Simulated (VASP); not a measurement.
# Li (I4/mmm) in VASP: further runs

One crystal, Li, is run at these levels: PBEsol; tasks: single point.

Program: VASP 6.6.1. These are calculated values, not measurements. Logs are shortened: lines on timing, memory, paths and dates and some standing lists are left out, and cuts for length are marked.

## (1) Starting point

Symmetry: I4/mmm, No. 139, tetragonal system. The conventional cell has a = 3.929 Å, b = 3.929 Å, c = 2.778 Å, α = 90.00°, β = 90.00°, γ = 90.00°. Li (site symmetry 4/mmm) is surrounded by 10 Li at 2.78 to 3.11 Å.

This isn't the form of Li at room conditions, which is bcc.

## (2) Single point, PBEsol

Contents of INCAR:

```
PREC = Accurate
ENCUT = 520
EDIFF = 1E-7
ISMEAR = 0
SIGMA = 0.15
LREAL = False
LASPH = True
NELM = 80
ALGO = Normal
ISIF = 2
LWAVE = False
LCHARG = False
GGA = PS
NBANDS = 8
```

Contents of KPOINTS:

```
regular mesh
0
Gamma
  22 22 22
```

Contents of POSCAR:

```
Li
1.0
   -1.9644074722      1.9644074722      1.3888360828
    1.9644074722     -1.9644074722      1.3888360828
    1.9644074722      1.9644074722     -1.3888360828
Li
1
Direct
    0.0000000000      0.0000000000      0.0000000000
```

Potentials or basis: VASP PAW PBE potentials, release 64 (Li_sv).

The run is started by

```bash
> cat potpaw_PBE.64/Li_sv/POTCAR > POTCAR
> mpirun -np 1 vasp_std > vasp.out
```

OUTCAR:

```text
PREC = Accurate
   ENCUT = 520
   EDIFF = 1E-7
   ISMEAR = 0
   LREAL = False
   LASPH = True
   NELM = 80
   ISIF = 2
   GGA = PS

 ion  position               nearest neighbor table
   1  0.000  0.000  0.000-

  LATTYP: Found a body centered tetragonal cell.
 ALAT       =     3.9288149444
 C/A-ratio  =     0.7070000000

  Lattice vectors:

 A1 = (  -1.9644074722,   1.9644074722,   1.3888360828)
 A2 = (   1.9644074722,  -1.9644074722,   1.3888360828)
 A3 = (   1.9644074722,   1.9644074722,  -1.3888360828)

Analysis of symmetry for initial positions (statically):
=====================================================================
 Subroutine PRICEL returns:
 Original cell was already a primitive cell.

 Routine SETGRP: Setting up the symmetry group for a
 body centered tetragonal supercell.

 Subroutine GETGRP returns: Found 16 space group operations
 (whereof 16 operations were pure point group operations)
 out of a pool of 16 trial point group operations.

The static configuration has the point symmetry D_4h.

Analysis of symmetry for dynamics (positions and initial velocities):
=====================================================================
 Subroutine PRICEL returns:
 Original cell was already a primitive cell.

 Routine SETGRP: Setting up the symmetry group for a
 body centered tetragonal supercell.

 Subroutine GETGRP returns: Found 16 space group operations
 (whereof 16 operations were pure point group operations)
 out of a pool of 16 trial point group operations.

The dynamic configuration has the point symmetry D_4h.

 Subroutine INISYM returns: Found 16 space group operations
 (whereof 16 operations are pure point group operations),
 and found     1 'primitive' translations

----------------------------------------------------------------------------------------

                                     Primitive cell

  volume of cell :      21.4375

  direct lattice vectors                    reciprocal lattice vectors
    -1.964407472  1.964407472  1.388836083     0.000000000  0.254529677  0.360013688
     1.964407472 -1.964407472  1.388836083     0.254529677  0.000000000  0.360013688
     1.964407472  1.964407472 -1.388836083     0.254529677  0.254529677  0.000000000

  length of vectors
[... 80 lines left out ...]
   EDIFF  = 0.1E-06   stopping-criterion for ELM
   LREAL  =      F    real-space projection
   EDIFFG = 0.1E-05   stopping-criterion for IOM
   NSW    =      0    number of steps for IOM
   IBRION =     -1    ionic relax: 0-MD 1-quasi-New 2-CG
   NFREE  =      0    steps in history (QN), initial steepest desc. (CG)
   ISIF   =      2    stress and relaxation
   ISYM   =      2    0-nonsym 1-usesym 2-fastsym
   POTIM  = 0.5000    time-step for ionic-motion
   TEBEG  =    0.0;   TEEND  =   0.0 temperature during run
   PSTRESS=    0.0 pullay stress
   NELECT =       3.0000    total number of electrons
   NUPDOWN=      -1.0000    fix difference up-down
   EMIN   =  10.00;   EMAX   =-10.00  energy-range for DOS
   EFERMI =   0.00;   METHOD = LEGACY
   ISMEAR =     0;   SIGMA  =   0.15  broadening in eV -4-tet -1-fermi 0-gaus
   EFERMI_NEDOS =   21; number of points for ismear=-14 and -15
   IALGO  =     38    algorithm
   IMIX   =      4    mixing-type and parameters
     AMIX     =   0.40;   BMIX     =  1.00
     AMIX_MAG =   1.60;   BMIX_MAG =  1.00
  volume/ion in A,a.u.               =      21.44       144.67
  Fermi-wavevector in a.u.,A,eV,Ry     =   0.849944  1.606162  9.828924  0.722406
  Thomas-Fermi vector in A             =   1.965845
   LORBIT       =      0    0 simple, 1 ext, 2 COOP (PROOUT), +10 PAW based schemes
   GGA     = PS    functional components
   LHFCALC =     F    Hartree Fock is set to
   AEXX    =    0.0000 exact exchange contribution
   IVDW    =     0    specifies the selected vdW correction
   LEPSILON=     F    determine dielectric tensor
   LRPA    =     F    only Hartree local field effects (RPA)
 non-spin polarized calculation
 Gauss-broadening in eV      SIGMA  =   0.15
  energy-cutoff  :      520.00
  volume of cell :       21.44
 maximum number of plane-waves:       591
   NGX = 11   NGY = 11   NGZ = 11

 number of electron       3.0000005 magnetization

 Free energy of the ion-electron system (eV)
  ---------------------------------------------------
  ext. energy  EPLUGINS =         0.00000000
  ---------------------------------------------------
  free energy    TOTEN  =        -1.91585172 eV

  energy without entropy =       -1.91117772  energy(sigma->0) =       -1.91351472

 E-fermi :   0.4752     XC(G=0):  -6.8816

 val. band max:        0.4748955668   @ k =   0.5000   0.5000   0.1818
 cond. band min:       0.4801773162   @ k =  -0.4545   0.0909   0.0000
 fundamental gap:      0.0052817494
 Fermi energy:         0.4752128798

 k-point     1 :       0.0000    0.0000    0.0000
  band No.  band energies     occupation
      1     -45.6423      2.00000
      2      -2.9952      2.00000
      3      11.9617      0.00000
      4      11.9617      0.00000
      5      14.3852      0.00000
      6      16.8991      0.00000
      7      17.2038      0.00000
      8      22.9724      0.00000
[... 243 lines left out ...]
 k-point    24 :      -0.4545    0.0455    0.0000
  band No.  band energies     occupation
      1     -45.6156      2.00000
      2       0.8514      0.00039
      3       5.6326      0.00000
      4       9.1540      0.00000
      5      10.2500      0.00000
      6      13.0956      0.00000
      7      16.2432      0.00000
      8      20.0220      0.00000

 [... further k-points ...]

------------------------ aborting loop because EDIFF is reached ----------------------------------------

  FORCE on cell =-STRESS in cart. coord.  units (eV):
  Direction    XX          YY          ZZ          XY          YZ          ZX
  --------------------------------------------------------------------------------------
  -------------------------------------------------------------------------------------
  Total       -0.3242629     -0.3242629      0.3698385      0.0000000      0.0000000      0.0000000
  in kB      -24.2344828    -24.2344828     27.6406686      0.0000000      0.0000000      0.0000000
  external PRESSURE =      -6.9427657 kB  Pullay stress =       0.0000000 kB

 VOLUME and BASIS-vectors are now :
 -----------------------------------------------------------------------------
  energy-cutoff  :      520.00
  volume of cell :       21.44
      direct lattice vectors                 reciprocal lattice vectors
    -1.964407472  1.964407472  1.388836083     0.000000000  0.254529677  0.360013688
     1.964407472 -1.964407472  1.388836083     0.254529677  0.000000000  0.360013688
     1.964407472  1.964407472 -1.388836083     0.254529677  0.254529677  0.000000000

 POSITION                                       TOTAL-FORCE (eV/Angst)
 -----------------------------------------------------------------------------------
      0.00000      0.00000      0.00000        -0.000000      0.000000      0.000000
 -----------------------------------------------------------------------------------
    total drift:                                0.000000      0.000000     -0.000000

  FREE ENERGIE OF THE ION-ELECTRON SYSTEM (eV)
  ---------------------------------------------------
  free  energy   TOTEN  =        -1.9158517241 eV

  energy  without entropy=       -1.9111777248  energy(sigma->0) =       -1.91351472
```

stdout:

```text
POSCAR found type information on POSCAR Li
 POSCAR found :  1 types and       1 ions
 scaLAPACK will be used
 -----------------------------------------------------------------------------
|                                                                             |
|                                                                             |
|     You enforced a specific xc type in the INCAR file but a different       |
|     I HOPE YOU KNOW WHAT YOU ARE DOING!                                     |
|                                                                             |
 -----------------------------------------------------------------------------

 LDA part: xc-table for (Slater+PW92), standard interpolation
 POSCAR, INCAR and KPOINTS ok, starting setup
 FFT: planning ... GRIDC
 FFT: planning ... GRID_SOFT
 FFT: planning ... GRID
 WAVECAR not read
 entering main loop
```

Wall time 41 s (1 thread of Intel Xeon 6975P-C (Granite Rapids), shared host); peak memory 0.21 GiB.

What came out:

```yaml
Free_energy: -1.9159 eV
Band_gap_on_the_k_mesh: none (metal or under the smearing width)
```

Caveat: the cutoff is under 1.25 times the usual one of these potentials, so pressure, stress and relaxed cells hold a basis-set (Pulay) error; the PAW data sets were made with another functional, which shifts forces and pressure a little.

## (3) Single point, PBEsol

Contents of INCAR:

```
SYSTEM = Li
PREC = Accurate ; ENCUT = 520
EDIFF = 1E-7 ; ISMEAR = 0
SIGMA = 0.15 ; LREAL = .FALSE.
LASPH = .TRUE. ; NELM = 100
ALGO = Normal ; ISIF = 2
LWAVE = .FALSE. ; LCHARG = .FALSE.
GGA = PS ; NBANDS = 8
```

Contents of KPOINTS:

```
Automatic mesh
0
G
  22 22 22
  0 0 0
```

Contents of POSCAR:

```
Li
1.0
   -1.5591512439      1.5591512439      2.2046398589
    1.5591512439     -1.5591512439      2.2046398589
    1.5591512439      1.5591512439     -2.2046398589
Li
1
Direct
    0.0000000000      0.0000000000      0.0000000000
```

Potentials or basis: VASP PAW PBE potentials, release 64 (Li_sv).

The run is started by

```bash
> cat potpaw_PBE.64/Li_sv/POTCAR > POTCAR
> mpirun -np 1 vasp_std > vasp.out
```

It took 35 s on 1 thread of Intel Xeon 6975P-C (Granite Rapids), shared host; peak memory 0.21 GiB.

Results (log left out):

```yaml
Free_energy: -1.9676 eV
Band_gap_on_the_k_mesh: none (metal or under the smearing width)
```

Levels at points of the mesh, in eV from the Fermi level:
```tsv
k point	band 1	band 2	band 3	band 4	band 5	band 6
(0.00, 0.00, 0.00)	-46.02	-3.49	13.81	13.81	13.81	17.57
(0.50, 0.00, 0.00)	-46.00	0.00	2.75	12.16	12.16	15.98
(0.50, 0.50, 0.00)	-46.00	1.48	4.51	8.13	8.13	10.25
(0.50, 0.50, 0.50)	-46.00	1.48	4.51	8.12	8.12	10.25
```

Caveat: the cutoff is under 1.25 times the usual one of these potentials, so pressure, stress and relaxed cells hold a basis-set (Pulay) error; the PAW data sets were made with another functional, which shifts forces and pressure a little.

## (4) Single point, PBEsol

Contents of INCAR:

```
PREC = Accurate
ENCUT = 520
EDIFF = 1E-6
ISMEAR = 0
SIGMA = 0.15
LREAL = F
LASPH = T
NELM = 80
ALGO = Normal
ISIF = 2
LWAVE = F
LCHARG = F
GGA = PS
NBANDS = 8
```

Contents of KPOINTS:

```
regular mesh
0
Gamma
  22 22 22
```

Contents of POSCAR:

```
Li
1.0
   -1.8474175860      1.8474175860      1.5703049481
    1.8474175860     -1.8474175860      1.5703049481
    1.8474175860      1.8474175860     -1.5703049481
Li
1
Direct
    0.0000000000      0.0000000000      0.0000000000
```

The run is started by

```bash
> cat potpaw_PBE.64/Li_sv/POTCAR > POTCAR
> mpirun -np 1 vasp_std > vasp.out
```

It took 29 s on 1 thread of Intel Xeon 6975P-C (Granite Rapids), shared host; peak memory 0.21 GiB.

The run converged. Its results:

```
Free energy            : -1.9612 eV
Band gap on the k mesh : none (metal or under the smearing width)
```

Levels at points of the mesh, in eV from the Fermi level:
```tsv
k point	band 1	band 2	band 3	band 4	band 5
(0.00, 0.00, 0.00)	-46.03	-3.48	13.25	13.25	14.93
(0.50, 0.00, 0.00)	-46.01	0.56	3.49	9.43	10.50
(0.50, 0.50, 0.00)	-46.01	-0.19	2.46	11.69	13.39
(0.50, 0.50, 0.50)	-46.00	4.24	4.24	6.50	7.91
```

Caveat: the cutoff is under 1.25 times the usual one of these potentials, so pressure, stress and relaxed cells hold a basis-set (Pulay) error; the PAW data sets were made with another functional, which shifts forces and pressure a little.
